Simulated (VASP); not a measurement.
# CdAu (P-6m2) in VASP: further runs

Runs on CdAu. Level: PBEsol. Tasks: single point.

Everything below comes from runs of VASP 6.6.1. Logs are shortened: lines on timing, memory, paths and dates and some standing lists are left out, and cuts for length are marked.

### 1 The cell of the first run

The structure is hexagonal, space group P-6m2 (No. 187). The conventional cell has a = 3.180 Å, b = 3.180 Å, c = 4.233 Å, α = 90.00°, β = 90.00°, γ = 120.00°. Cd (site symmetry -6m2) has 6 Au at 2.80 Å and 6 Cd at 3.18 Å within 3.7 Å. Au (site symmetry -6m2) has 6 Cd at 2.80 Å and 6 Au at 3.18 Å within 3.7 Å.

### 2 Single point, PBEsol

Contents of INCAR:

```
SYSTEM = CdAu
PREC = Accurate
ENCUT = 520
EDIFF = 1E-7
ISMEAR = 0
SIGMA = 0.15
LREAL = .False.
LASPH = .True.
NELM = 80
ALGO = Fast
ISIF = 2
LWAVE = .False.
LCHARG = .False.
GGA = PS
NBANDS = 18
```

Contents of KPOINTS:

```
regular mesh
0
Gamma
  18 18 10
  0 0 0
```

Contents of POSCAR:

```
CdAu
1.0
    3.1803000000      0.0000000000      0.0000000000
   -1.5901500000      2.7542205917      0.0000000000
    0.0000000000      0.0000000000      4.2334000000
Cd Au
1 1
Direct
    0.0000000000      0.0000000000      0.0000000000
    0.3333333333      0.6666666667      0.5000000000
```

Potentials or basis: VASP PAW PBE potentials, release 64 (Cd, Au).

Run with:

```bash
$ cat potpaw_PBE.64/Cd/POTCAR potpaw_PBE.64/Au/POTCAR > POTCAR
$ mpirun -np 1 vasp_std > vasp.out
```

OUTCAR:

```text
SYSTEM = CdAu
   PREC = Accurate
   ENCUT = 520
   EDIFF = 1E-7
   ISMEAR = 0
   LREAL = .False.
   LASPH = .True.
   NELM = 80
   ISIF = 2
   GGA = PS

 ion  position               nearest neighbor table
   1  0.000  0.000  0.000-   2 2.80   2 2.80   2 2.80   2 2.80   2 2.80   2 2.80
   2  0.333  0.667  0.500-   1 2.80   1 2.80   1 2.80   1 2.80   1 2.80   1 2.80

  LATTYP: Found a hexagonal cell.
 ALAT       =     3.1803000000
 C/A-ratio  =     1.3311322831

  Lattice vectors:

 A1 = (   3.1803000000,   0.0000000000,   0.0000000000)
 A2 = (  -1.5901500000,   2.7542205917,   0.0000000000)
 A3 = (   0.0000000000,   0.0000000000,   4.2334000000)

Analysis of symmetry for initial positions (statically):
=====================================================================
 Subroutine PRICEL returns:
 Original cell was already a primitive cell.

 Routine SETGRP: Setting up the symmetry group for a
 hexagonal supercell.

 Subroutine GETGRP returns: Found 12 space group operations
 (whereof 12 operations were pure point group operations)
 out of a pool of 24 trial point group operations.

The static configuration has the point symmetry D_3h.

Analysis of symmetry for dynamics (positions and initial velocities):
=====================================================================
 Subroutine PRICEL returns:
 Original cell was already a primitive cell.

 Routine SETGRP: Setting up the symmetry group for a
 hexagonal supercell.

 Subroutine GETGRP returns: Found 12 space group operations
 (whereof 12 operations were pure point group operations)
 out of a pool of 24 trial point group operations.

The dynamic configuration has the point symmetry D_3h.

 Subroutine INISYM returns: Found 12 space group operations
 (whereof 12 operations are pure point group operations),
 and found     1 'primitive' translations

----------------------------------------------------------------------------------------

                                     Primitive cell

  volume of cell :      37.0814

  direct lattice vectors                    reciprocal lattice vectors
     3.180300000  0.000000000  0.000000000     0.314435745  0.181539562  0.000000000
    -1.590150000  2.754220592  0.000000000     0.000000000  0.363079124  0.000000000
     0.000000000  0.000000000  4.233400000     0.000000000  0.000000000  0.236216752

  length of vectors
     3.180300000  3.180300000  4.233400000     0.363079124  0.363079124  0.236216752

  position of ions in fractional coordinates (direct lattice)
     0.000000000  0.000000000  0.000000000
     0.333333333  0.666666667  0.500000000

  ion indices of the primitive-cell ions
   primitive index   ion index
                 1           1
                 2           2

----------------------------------------------------------------------------------------

 KPOINTS: regular mesh

Automatic generation of k-mesh.
 Grid dimensions read from file:
 generate k-points for:   18   18   10

 Generating k-lattice:

  Cartesian coordinates                     Fractional coordinates (reciprocal lattice)
     0.017468653  0.010085531  0.000000000     0.055555556  0.000000000  0.000000000
     0.000000000  0.020171062  0.000000000     0.000000000  0.055555556  0.000000000
     0.000000000  0.000000000  0.023621675     0.000000000  0.000000000  0.100000000

  Length of vectors
     0.020171062  0.020171062  0.023621675

  Shift w.r.t. Gamma in fractional coordinates (k-lattice)
     0.000000000  0.000000000  0.000000000

 Subroutine IBZKPT returns following result:
 ===========================================

 Found    222 irreducible k-points:

 Following reciprocal coordinates:
            Coordinates               Weight
  0.000000  0.000000  0.000000      1.000000
  0.055556  0.000000  0.000000      6.000000
  0.111111  0.000000  0.000000      6.000000
  0.166667 -0.000000  0.000000      6.000000
  0.222222  0.000000  0.000000      6.000000
  0.277778 -0.000000  0.000000      6.000000
[... 16 lines left out ...]
  0.333333  0.111111  0.000000     12.000000
  0.388889  0.111111  0.000000     12.000000
 [... further k-points ...]
   k-points           NKPTS =    222   k-points in BZ     NKDIM =    222   number of bands    NBANDS=     18
   number of dos      NEDOS =    301   number of ions     NIONS =      2
   total plane-waves  NPLWV =  18432
   dimension x,y,z NGX =    24 NGY =   24 NGZ =   32
   dimension x,y,z NGXF=    48 NGYF=   48 NGZF=   64
   ions per type =               1   1
   NGX,Y,Z   is equivalent  to a cutoff of  12.55, 12.55, 12.57 a.u.
   NGXF,Y,Z  is equivalent  to a cutoff of  25.09, 25.09, 25.13 a.u.
 SYSTEM =  CdAu
   PREC   = accura    normal or accurate (medium, high low for compatibility)
   ISTART =      0    job   : 0-new  1-cont  2-samecut
   ICHARG =      2    charge: 1-file 2-atom 10-const
   ISPIN  =      1    spin polarized calculation?
   LNONCOLLINEAR =      F non collinear calculations
   LSORBIT =      F    spin-orbit coupling
   LASPH  =      T    aspherical Exc in radial PAW
   ENCUT  =  520.0 eV  38.22 Ry    6.18 a.u.   5.91  5.91  7.87*2*pi/ulx,y,z
   NELM   =     80;   NELMIN=  2; NELMDL= -5     # of ELM steps
   EDIFF  = 0.1E-06   stopping-criterion for ELM
   LREAL  =      F    real-space projection
   EDIFFG = 0.1E-05   stopping-criterion for IOM
   NSW    =      0    number of steps for IOM
   IBRION =     -1    ionic relax: 0-MD 1-quasi-New 2-CG
   NFREE  =      0    steps in history (QN), initial steepest desc. (CG)
   ISIF   =      2    stress and relaxation
   ISYM   =      2    0-nonsym 1-usesym 2-fastsym
   POTIM  = 0.5000    time-step for ionic-motion
   TEBEG  =    0.0;   TEEND  =   0.0 temperature during run
   PSTRESS=    0.0 pullay stress
   NELECT =      23.0000    total number of electrons
   NUPDOWN=      -1.0000    fix difference up-down
   EMIN   =  10.00;   EMAX   =-10.00  energy-range for DOS
   EFERMI =   0.00;   METHOD = LEGACY
   ISMEAR =     0;   SIGMA  =   0.15  broadening in eV -4-tet -1-fermi 0-gaus
   EFERMI_NEDOS =   21; number of points for ismear=-14 and -15
   IALGO  =     68    algorithm
   IMIX   =      4    mixing-type and parameters
     AMIX     =   0.40;   BMIX     =  1.00
     AMIX_MAG =   1.60;   BMIX_MAG =  1.00
  volume/ion in A,a.u.               =      18.54       125.12
  Fermi-wavevector in a.u.,A,eV,Ry     =   1.396150  2.638341 26.520949  1.949235
  Thomas-Fermi vector in A             =   2.519532
   LORBIT       =      0    0 simple, 1 ext, 2 COOP (PROOUT), +10 PAW based schemes
   GGA     = PS    functional components
   LHFCALC =     F    Hartree Fock is set to
   AEXX    =    0.0000 exact exchange contribution
   IVDW    =     0    specifies the selected vdW correction
   LEPSILON=     F    determine dielectric tensor
   LRPA    =     F    only Hartree local field effects (RPA)
 non-spin polarized calculation
 RMM-DIIS sequential band-by-band and
 Gauss-broadening in eV      SIGMA  =   0.15
  energy-cutoff  :      520.00
  volume of cell :       37.08
 maximum number of plane-waves:      1012
 NGX is ok and might be reduce to    24
   NGX = 11   NGY = 11   NGZ = 15

 number of electron      23.0000000 magnetization

 Free energy of the ion-electron system (eV)
  ---------------------------------------------------
  ext. energy  EPLUGINS =         0.00000000
  ---------------------------------------------------
  free energy    TOTEN  =        -5.29970010 eV

  energy without entropy =       -5.29185546  energy(sigma->0) =       -5.29577778

 E-fermi :   5.8719     XC(G=0): -12.1922

 val. band max:        5.8705103086   @ k =   0.3333   0.2778   0.1000
 cond. band min:       5.8732763577   @ k =   0.4444   0.1111   0.5000
 fundamental gap:      0.0027660490
 Fermi energy:         5.8718789454

 k-point     1 :       0.0000    0.0000    0.0000
  band No.  band energies     occupation
      1      -3.6981      2.00000
      2      -3.4688      2.00000
      3      -2.9699      2.00000
      4      -2.9699      2.00000
      5      -2.6867      2.00000
      6      -2.6867      2.00000
[... 10 lines left out ...]
     17      21.2837      0.00000
     18      21.3769      0.00000

 k-point     2 :       0.0556    0.0000    0.0000
  band No.  band energies     occupation
      1      -3.6389      2.00000
      2      -3.4427      2.00000
      3      -2.9780      2.00000
      4      -2.9495      2.00000
      5      -2.7037      2.00000
      6      -2.6950      2.00000
[... 10 lines left out ...]
     17      21.3691      0.00000
     18      21.8162      0.00000

 k-point     3 :       0.1111    0.0000    0.0000
  band No.  band energies     occupation
      1      -3.5003      2.00000
      2      -3.3533      2.00000
      3      -2.9767      2.00000
      4      -2.8902      2.00000
      5      -2.7531      2.00000
      6      -2.7185      2.00000
[... 10 lines left out ...]
     17      21.7414      0.00000
     18      22.8967      0.00000

 k-point     4 :       0.1667   -0.0000    0.0000
  band No.  band energies     occupation
      1      -3.3885      2.00000
      2      -3.2547      2.00000
      3      -2.8297      2.00000
      4      -2.8141      2.00000
      5      -2.7980      2.00000
      6      -2.7543      2.00000
[... 375 lines left out ...]
      4      -2.8976      2.00000
      5      -2.5550      2.00000
      6      -0.8672      2.00000
[... 10 lines left out ...]
     17      18.3164      0.00000
     18      20.2394      0.00000

 k-point    23 :       0.3333    0.1111    0.0000
  band No.  band energies     occupation
      1      -3.4722      2.00000
      2      -3.2281      2.00000
      3      -3.0018      2.00000
      4      -2.9288      2.00000
      5      -2.4597      2.00000
      6      -0.2625      2.00000
[... 10 lines left out ...]
     17      17.3134      0.00000
     18      19.7649      0.00000

 k-point    24 :       0.3889    0.1111    0.0000
  band No.  band energies     occupation
      1      -3.5143      2.00000
      2      -3.2779      2.00000
      3      -2.9629      2.00000
      4      -2.9488      2.00000
      5      -2.3975      2.00000
      6       0.1307      2.00000
[... 10 lines left out ...]
     17      16.4552      0.00000
     18      19.4684      0.00000

 [... further k-points ...]

------------------------ aborting loop because EDIFF is reached ----------------------------------------

  FORCE on cell =-STRESS in cart. coord.  units (eV):
  Direction    XX          YY          ZZ          XY          YZ          ZX
  --------------------------------------------------------------------------------------
  -------------------------------------------------------------------------------------
  Total        0.2196371      0.2196371      1.3869413      0.0000000     -0.0000000     -0.0000000
  in kB        9.4898676      9.4898676     59.9256199      0.0000000     -0.0000000     -0.0000000
  external PRESSURE =      26.3017851 kB  Pullay stress =       0.0000000 kB

 VOLUME and BASIS-vectors are now :
 -----------------------------------------------------------------------------
  energy-cutoff  :      520.00
  volume of cell :       37.08
      direct lattice vectors                 reciprocal lattice vectors
     3.180300000  0.000000000  0.000000000     0.314435745  0.181539562  0.000000000
    -1.590150000  2.754220592  0.000000000     0.000000000  0.363079124  0.000000000
     0.000000000  0.000000000  4.233400000     0.000000000  0.000000000  0.236216752

 POSITION                                       TOTAL-FORCE (eV/Angst)
 -----------------------------------------------------------------------------------
      0.00000      0.00000      0.00000        -0.000000      0.000000      0.000000
     -0.00000      1.83615      2.11670         0.000000      0.000000      0.000000
 -----------------------------------------------------------------------------------
    total drift:                               -0.000000      0.000000     -0.000000

  FREE ENERGIE OF THE ION-ELECTRON SYSTEM (eV)
  ---------------------------------------------------
  free  energy   TOTEN  =        -5.2997000960 eV

  energy  without entropy=       -5.2918554568  energy(sigma->0) =       -5.29577778
```

It took 36 s on 1 thread of Intel Xeon 6975P-C (Granite Rapids), shared host; peak memory 0.27 GiB.

What came out:

- Free energy: -5.2997 eV
- Pressure: 2.6 GPa
- Band gap on the k mesh: zero (an odd number of electrons rules out a gap without spin polarisation)

Stress tensor (GPa, compression positive):
```
0.95 0.00 0.00
0.00 0.95 0.00
0.00 0.00 5.99
```

Caveat: the PAW data sets were made with another functional, which shifts forces and pressure a little; spin-orbit coupling is left out, which moves the levels of the heavy elements.

### 3 Single point, PBEsol

This run uses another cell than the first one, of 18.62 Å³/atom.

Contents of INCAR:

```
  PREC = Accurate
  ENCUT = 520
  EDIFF = 1E-6
  ISMEAR = 0
  SIGMA = 0.15
  LREAL = False
  LASPH = True
  NELM = 100
  ALGO = Fast
  ISIF = 2
  LWAVE = False
  LCHARG = False
  GGA = PS
  NBANDS = 18
```

Contents of KPOINTS:

```
Automatic mesh
0
Gamma
  18 18 10
```

Contents of POSCAR:

```
CdAu
1.0
    2.9783000000      0.0000000000      0.0000000000
   -1.4891500000      2.5792834601      0.0000000000
    0.0000000000      0.0000000000      4.8470000000
Cd Au
1 1
Direct
    0.0000000000      0.0000000000      0.0000000000
    0.3333333333      0.6666666667      0.5000000000
```

Potentials or basis: VASP PAW PBE potentials, release 64 (Cd, Au).

Run with:

```bash
$ cat potpaw_PBE.64/Cd/POTCAR potpaw_PBE.64/Au/POTCAR > POTCAR
$ mpirun -np 1 vasp_std > vasp.out
```

Run time: 40 s. Hardware: 1 thread of Intel Xeon 6975P-C (Granite Rapids), shared host; peak memory 0.27 GiB.

Results (log left out):

- Free energy: -5.3284 eV
- Pressure: -2.4 GPa
- Band gap on the k mesh: zero (an odd number of electrons rules out a gap without spin polarisation)

Stress tensor (GPa, compression positive):
```
-1.19  0.00  0.00
 0.00 -1.19  0.00
 0.00  0.00 -4.95
```

Levels at points of the mesh, in eV from the Fermi level:
| k point | band 8 | band 9 | band 10 | band 11 | band 12 | band 13 | band 14 | band 15 | band 16 | band 17 |
| --- | --- | --- | --- | --- | --- | --- | --- | --- | --- | --- |
| (0.00, 0.00, 0.00) | -4.40 | -4.40 | -3.22 | -3.22 | -1.86 | 0.87 | 13.96 | 15.28 | 15.28 | 15.87 |
| (0.50, 0.00, 0.00) | -4.73 | -3.46 | -2.24 | -1.94 | -0.08 | 4.45 | 5.05 | 5.89 | 8.34 | 8.84 |
| (0.00, 0.00, 0.50) | -5.02 | -4.33 | -4.33 | -3.24 | -3.24 | 8.35 | 9.28 | 14.12 | 14.53 | 15.63 |
| (0.50, 0.00, 0.50) | -3.73 | -3.66 | -2.24 | -1.46 | -0.38 | 1.81 | 2.00 | 10.84 | 11.57 | 11.61 |

Caveat: the PAW data sets were made with another functional, which shifts forces and pressure a little; spin-orbit coupling is left out, which moves the levels of the heavy elements.

(Part 1 of 3 ends here.)
